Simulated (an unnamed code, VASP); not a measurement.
# CaC2: VASP beside the unnamed code, part 2 of 2

One calculation is typed for both programs; each brings its own data sets. How far apart do they land? The cell is taken from a series of runs on this material, whose earlier steps may have relaxed, scaled, displaced or heated it; both programs get it as it stands.

VASP 6.6.1 and the unnamed code.

So far: The starting structure; the unnamed code: relaxation of cell and atoms, r2SCAN, pair 1; VASP: relaxation of cell and atoms, r2SCAN, pair 1; Side by side.

## (5) VASP: relaxation of cell and atoms, r2SCAN, pair 2

Level of this step: r2SCAN; plane waves and PAW (Ca_sv, C) (VASP).

The relaxed volume is the usual yardstick between codes: in a stiff, nearly cubic crystal its relative difference is about their pressure difference at one cell divided by the bulk modulus.

INCAR

```
SYSTEM = CaC2
PREC = Accurate
ENCUT = 660
EDIFF = 1E-07
NELM = 120
ISMEAR = 0
SIGMA = 0.01
LREAL = .FALSE.
ALGO = Normal
METAGGA = R2SCAN
LASPH = .TRUE.
NBANDS = 15
LORBIT = 11
LWAVE = .FALSE.
LCHARG = .FALSE.
ISIF = 3
IBRION = 2
NSW = 80
EDIFFG = -0.005
GGA_COMPAT = .FALSE.
NELMIN = 4
EFERMI = MIDGAP
LMIXTAU = .TRUE.
KPAR = 2
```

POSCAR

```
CaC2
1.0
    1.9307390000      1.1147130000      3.9272800000
   -1.9307390000      1.1147130000      3.9272800000
    0.0000000000     -2.2294250000      3.9272800000
Ca C
1 2
Direct
    0.0000000000      0.0000000000      0.0000000000
    0.5528592308      0.5528592308      0.5528592308
    0.4471407692      0.4471407692      0.4471407692
```

KPOINTS

```
Automatic mesh
0
Gamma
6 6 6
0 0 0
```

The projector-augmented-wave data sets are Ca_sv and C (PBE family, release 64).

Started as:

```console
> mpirun -np 2 vasp_std
```

Numbers of over 12 decimals in the logs are rounded to 6 here.

What it wrote:

```text
[banner, memory and clock lines left out]
running    2 mpi-ranks, on    1 nodes
[...]
[... a notice as in an earlier step ...]

 LDA part: xc-table for (None), standard interpolation
 POSCAR, INCAR and KPOINTS ok, starting setup
[...]
entering main loop
       N       E                     dE             d eps       ncg     rms          rms(c)
DAV:   1     0.127771467895E+03    0.12777E+03   -0.10184E+04   960   0.139E+03
DAV:   2    -0.251343930532E+02   -0.15291E+03   -0.14686E+03  1170   0.310E+02
DAV:   3    -0.327655449353E+02   -0.76312E+01   -0.75950E+01  1311   0.675E+01
DAV:   4    -0.331705639613E+02   -0.40502E+00   -0.40469E+00  1555   0.125E+01
[...]
DAV:  20    -0.271895317231E+02   -0.17255E-06   -0.12869E-07   830   0.441E-03    0.605E-04
DAV:  21    -0.271895318669E+02   -0.14380E-06   -0.39909E-08   767   0.261E-03    0.184E-04
DAV:  22    -0.271895318863E+02   -0.19414E-07   -0.65566E-09   571   0.945E-04
   1 F= -.27189532E+02 E0= -.27189532E+02  d E =-.271895E+02
[... from here on, the cycles between the ionic steps are left out ...]
   2 F= -.27177827E+02 E0= -.27177827E+02  d E =0.117048E-01
   3 F= -.27189696E+02 E0= -.27189696E+02  d E =-.163874E-03
   4 F= -.27189696E+02 E0= -.27189696E+02  d E =-.163956E-03
   5 F= -.27189789E+02 E0= -.27189789E+02  d E =-.930739E-04
   6 F= -.27189795E+02 E0= -.27189795E+02  d E =-.987929E-04
[...]
reached required accuracy - stopping structural energy minimisation
```

Parts of OUTCAR (step 5):

```text
  Total        0.0012966      0.0012966     -0.0090763      0.0000000     -0.0000000      0.0000000
  in kB        0.0408037      0.0408037     -0.2856328      0.0000000     -0.0000000      0.0000000
  external PRESSURE =      -0.0680085 kB  Pullay stress =       0.0000000 kB

 POSITION                                       TOTAL-FORCE (eV/Angst)
 -----------------------------------------------------------------------------------
      0.00000      0.00000      0.00000        -0.000000      0.000000     -0.000000
      0.00000      0.00000      6.52115         0.000000      0.000000      0.002212
      0.00000      0.00000      5.27361         0.000000     -0.000000     -0.002212
 -----------------------------------------------------------------------------------
    total drift:                                0.000000     -0.000000      0.000000

  FREE ENERGIE OF THE ION-ELECTRON SYSTEM (eV)
  ---------------------------------------------------
  free  energy   TOTEN  =       -27.1897946347 eV

  energy  without entropy=      -27.1897946347  energy(sigma->0) =      -27.18979463

[... 2 parts as in an earlier step ...]

[... 2 further parts left out ...]
[key lines of the parts left out:]
E-fermi :   2.3825
```

## (6) the unnamed code: relaxation of cell and atoms, r2SCAN, pair 2

The same cell, functional and mesh now go to the unnamed code, which takes its cutoff from its data sets.

The cell is taken from a series of runs on this material, whose earlier steps may have relaxed, scaled, displaced or heated it; both programs get it as it stands.

input.yaml

```yaml
crystal:
  lattice:
    - [1.9307388614, 1.1147126013, 3.9272797721]
    - [-1.9307388614, 1.1147126013, 3.9272797721]
    - [0.0, -2.2294252027, 3.9272797721]
  atoms:
    - { symbol: Ca, position: [0.0, 0.0, 0.0] }
    - { symbol: C, position: [0.5528592442, 0.5528592442, 0.5528592442] }
    - { symbol: C, position: [0.4471407558, 0.4471407558, 0.4471407558] }
kpoints:
  mp_grid: { grid: [6, 6, 6] }
hamiltonian:
  xc: r2scan
scf:
  occupations: { method: fixed }
output:
  forces: true
  stress: true
  eigenvalues: true
  write_density: true
  write_potential: true
  elf: true
  volumetric_format: npy
relax:
  adjacent_minimum: "off"
  f_tol: 0.001
  max_steps: 60
  cell: { stress_tol: 0.01 }
```

Started as:

```console
> dft run input.yaml --threads 4 --pin off --max-ram 7168MiB --backend cpu --events-out ev --progress --plain --runs-dir out
```

What it wrote:

```text
[...]
Crystal: 3 atoms, lattice volume = 50.714 Å³
Basis set: ecut = 500 eV, 1275 PW (Γ), exchange–correlation on 144×144×144 points (64 copies of the dense FFT grid, shifted against one another)
Bands: 13, of which v1, the nominal top of the filled ones, is band 9 counted from 1 (8 counted from 0)
Symmetry: 12 space group operations
[...]
k-points: 32 of 216
[...]
--- Relaxed structure (3 steps of the walk, 3 accepted, 1 SCFs on fresh bases) ---
[...]
cell:  # Å, volume = 50.7345 Å³
    - [1.931004, 1.114865, 3.927779]
    - [-1.931004, 1.114865, 3.927779]
    - [0, -2.229731, 3.927779]
  atoms:
    - { symbol: Ca, position: [0, 0, 0] }
    - { symbol: C, position: [0.552853, 0.552853, 0.552853] }
    - { symbol: C, position: [0.447147, 0.447147, 0.447147] }
[key lines of the parts left out:]
SCF converged after 5 iterations
Free energy (F): -2325.283251 eV
Fermi energy:    4.117648 eV
P = ⅓ Tr σ = 0.0002 GPa (0.002 kbar)
```

It took 4.1 s on 4 threads of Arm Neoverse V2, shared host.

## (7) Differences

What differs besides the data sets and the points named for the pairs above, as far as they apply: fixed occupations in the unnamed code, narrow Gaussian smearing in VASP. Total energies have different zeros and are not compared.

Both answers:

| quantity | unnamed code | VASP | difference |
| --- | --- | --- | --- |
| volume (Å³) | 50.73 | 50.91 | -0.35 % |
| edge a after relaxation, in the typed setting (Å) | 4.516 | 4.521 | -0.10 % |

## (8) VASP: relaxation of cell and atoms, r2SCAN, pair 3

The relaxed volume is the usual yardstick between codes: in a stiff, nearly cubic crystal its relative difference is about their pressure difference at one cell divided by the bulk modulus. This pair takes another cell of the material, with 9 atoms against 3 for the pair before.

INCAR, as its differences from that of step 5:

```diff
@@ -11,3 +11,3 @@
 LASPH = .TRUE.
-NBANDS = 15
+NBANDS = 36
 LORBIT = 11
```

POSCAR

```
CaC2
1.0
    3.5937800000     -1.9042690000      0.0000000000
    3.5937800000      1.9042690000      0.0000000000
   -1.1052160000      0.0000000000     10.6636740000
Ca C
3 6
Direct
    0.1041369080      0.1041366298      0.3367244723
    0.5000000000      0.4999997218      0.0000000000
    0.8958630920      0.8958628138      0.6632755277
    0.4281849794      0.4281847013      0.4617574581
    0.7460499132      0.7460496350      0.2113541731
    0.1490714858      0.1490712077      0.8745347054
    0.5718150205      0.5718147424      0.5382425419
    0.8509285141      0.8509282360      0.1254652946
    0.2539500868      0.2539498086      0.7886458269
```

KPOINTS

```
Automatic mesh
0
Gamma
6 6 2
0 0 0
```

Started as:

```console
> mpirun -np 2 vasp_std
```

What it wrote:

```text
[banner, memory and clock lines left out]
running    2 mpi-ranks, on    1 nodes
[...]
[... a notice as in an earlier step ...]

 LDA part: xc-table for (None), standard interpolation
 POSCAR, INCAR and KPOINTS ok, starting setup
[...]
entering main loop
       N       E                     dE             d eps       ncg     rms          rms(c)
DAV:   1     0.525624566366E+03    0.52562E+03   -0.30685E+04  1872   0.175E+03
DAV:   2    -0.520325133126E+02   -0.57766E+03   -0.56322E+03  2272   0.451E+02
DAV:   3    -0.969539773202E+02   -0.44921E+02   -0.44702E+02  2768   0.110E+02
DAV:   4    -0.994259773113E+02   -0.24720E+01   -0.24657E+01  3360   0.237E+01
[...]
DAV:  26    -0.820138625601E+02    0.68432E-06   -0.77859E-08  1248   0.216E-03    0.130E-03
DAV:  27    -0.820138621311E+02    0.42898E-06   -0.34688E-08  1212   0.139E-03    0.553E-04
DAV:  28    -0.820138620605E+02    0.70648E-07   -0.24224E-08  1180   0.117E-03
   1 F= -.82013862E+02 E0= -.82013862E+02  d E =-.820139E+02
[... from here on, the cycles between the ionic steps are left out ...]
   2 F= -.81984469E+02 E0= -.81984469E+02  d E =0.293933E-01
   3 F= -.82014401E+02 E0= -.82014401E+02  d E =-.539371E-03
   4 F= -.82014401E+02 E0= -.82014401E+02  d E =-.539270E-03
   5 F= -.82014596E+02 E0= -.82014596E+02  d E =-.194247E-03
   6 F= -.82014596E+02 E0= -.82014596E+02  d E =-.194218E-03
   7 F= -.82014630E+02 E0= -.82014630E+02  d E =-.347107E-04
   8 F= -.82014645E+02 E0= -.82014645E+02  d E =-.499507E-04
[...]
reached required accuracy - stopping structural energy minimisation
```

Hardware: 2 MPI ranks of Intel Xeon Platinum 8488C (Sapphire Rapids), shared host.

Parts of OUTCAR (step 8):

```text
  Total       -0.0084159      0.0086323     -0.0141770      0.0000000      0.0000000      0.0044444
  in kB       -0.0920685      0.0944356     -0.1550934      0.0000000      0.0000000      0.0486203
  external PRESSURE =      -0.0509088 kB  Pullay stress =       0.0000000 kB

 POSITION                                       TOTAL-FORCE (eV/Angst)
 -----------------------------------------------------------------------------------
      0.37636     -0.00000      3.59469        -0.004206      0.000000      0.001907
      3.59839     -0.00000      0.00051        -0.000000     -0.000000     -0.000000
      5.71530     -0.00000      7.08119         0.004206      0.000000     -0.001907
      2.57094     -0.00000      4.92966        -0.001322      0.000000      0.002057
      5.13548     -0.00000      2.25725         0.000284      0.000000      0.000485
      0.10596     -0.00000      9.33598        -0.001295     -0.000000      0.000095
      3.52071     -0.00000      5.74622         0.001322      0.000000     -0.002057
      5.98569     -0.00000      1.33990         0.001295      0.000000     -0.000095
      0.95617     -0.00000      8.41863        -0.000284      0.000000     -0.000485
 -----------------------------------------------------------------------------------
    total drift:                                0.004130      0.002590      0.000183

  FREE ENERGIE OF THE ION-ELECTRON SYSTEM (eV)
  ---------------------------------------------------
  free  energy   TOTEN  =       -82.0146454997 eV

  energy  without entropy=      -82.0146454997  energy(sigma->0) =      -82.01464550

[... 1 part as in an earlier step ...]

[... 3 further parts left out ...]
[key lines of the parts left out:]
E-fermi :   1.9483
```

## (9) the unnamed code: relaxation of cell and atoms, r2SCAN, pair 3

The same cell, functional and mesh now go to the unnamed code, which takes its cutoff from its data sets.

The cell is taken from a series of runs on this material, whose earlier steps may have relaxed, scaled, displaced or heated it; both programs get it as it stands.

input.yaml

```yaml
crystal:
  lattice:
    - [3.5937795695, -1.9042692335, 0.0]
    - [3.5937795695, 1.9042692335, 0.0]
    - [-1.1052164764, 0.0, 10.6636743498]
  atoms:
    - { symbol: Ca, position: [0.1041368441, 0.1041368441, 0.3367244868] }
    - { symbol: Ca, position: [0.5, 0.5, 0.0] }
    - { symbol: Ca, position: [0.8958631559, 0.8958631559, 0.6632755132] }
    - { symbol: C, position: [0.428184924, 0.428184924, 0.4617574467] }
    - { symbol: C, position: [0.7460498996, 0.7460498996, 0.2113541889] }
    - { symbol: C, position: [0.1490714527, 0.1490714527, 0.8745346778] }
    - { symbol: C, position: [0.571815076, 0.571815076, 0.5382425533] }
    - { symbol: C, position: [0.8509285473, 0.8509285473, 0.1254653222] }
    - { symbol: C, position: [0.2539501004, 0.2539501004, 0.7886458111] }
kpoints:
  mp_grid: { grid: [6, 6, 2] }
hamiltonian:
  xc: r2scan
scf:
  occupations: { method: fixed }
output:
  forces: true
  stress: true
  eigenvalues: true
relax:
  adjacent_minimum: "off"
  f_tol: 0.001
  max_steps: 60
  cell: { stress_tol: 0.01 }
```

Started as:

```console
> dft run input.yaml --threads 4 --pin off --max-ram 7168MiB --backend cpu --events-out ev --progress --plain --runs-dir out
```

What it wrote:

```text
[...]
Crystal: 9 atoms, lattice volume = 145.954 Å³
Basis set: ecut = 500 eV, 3725 PW (Γ), exchange–correlation on 120×120×320 points (64 copies of the dense FFT grid, shifted against one another)
Bands: 36, of which v1, the nominal top of the filled ones, is band 27 counted from 1 (26 counted from 0)
Symmetry: 4 space group operations
[...]
k-points: 26 of 72
[...]
- { symbol: Ca, position: [0.8958631559, 0.8958631559, 0.6632755132] }
    - { symbol: C, position: [0.428184924, 0.428184924, 0.4617574467] }
    - { symbol: C, position: [0.7460498996, 0.7460498996, 0.211354] }
    - { symbol: C, position: [0.1490714527, 0.1490714527, 0.874535] }
    - { symbol: C, position: [0.571815076, 0.571815076, 0.5382425533] }
    - { symbol: C, position: [0.850929, 0.850929, 0.1254653222] }
    - { symbol: C, position: [0.2539501004, 0.2539501004, 0.7886458111] }
[key lines of the parts left out:]
SCF converged after 7 iterations
Free energy (F): -6976.295430 eV
Fermi energy:    4.021503 eV
P = ⅓ Tr σ = -0.0003 GPa (-0.003 kbar)
```

Elapsed: 9.8 s, on 4 threads of Arm Neoverse V2, shared host.

## (10) Comparison

The two programs side by side:

| quantity | unnamed code | VASP | difference |
| --- | --- | --- | --- |
| volume (Å³) | 145.95 | 146.45 | -0.34 % |
| edge a after relaxation, in the typed setting (Å) | 4.067 | 4.072 | -0.13 % |
| edge c after relaxation, in the typed setting (Å) | 10.721 | 10.732 | -0.10 % |

## (11) Results

```
difference in volume (relaxation of cell and atoms, r2SCAN, pair 1) : -0.39 %
difference in volume (relaxation of cell and atoms, r2SCAN, pair 2) : -0.35 %
difference in volume (relaxation of cell and atoms, r2SCAN, pair 3) : -0.34 %
```

The difference in volume is -0.39 % (relaxation of cell and atoms, r2SCAN, pair 1), within the 1.2 % picked in this series as the mark of a large difference, as far as the stopping tolerances let one tell. 1 further pair of this series is not shown here. Such differences can come from data sets, numerical settings and the points named under the comparisons, not from the functional's error against experiment.

[Lines on the potential files, build, host, timing and source positions are cut from VASP's logs without a mark.]

[Logs are printed without paths, hosts, clocks, repeated set-up lines and the standing remarks that a program may print on its own settings, such as how far it seeks lower states.]

[Hosts, paths, dates, database ids (printed as entryN), source tags and the programs' standing remarks are cut or masked in the printed files.]

[VASP runs that did not converge can be left out without a line of their own.]
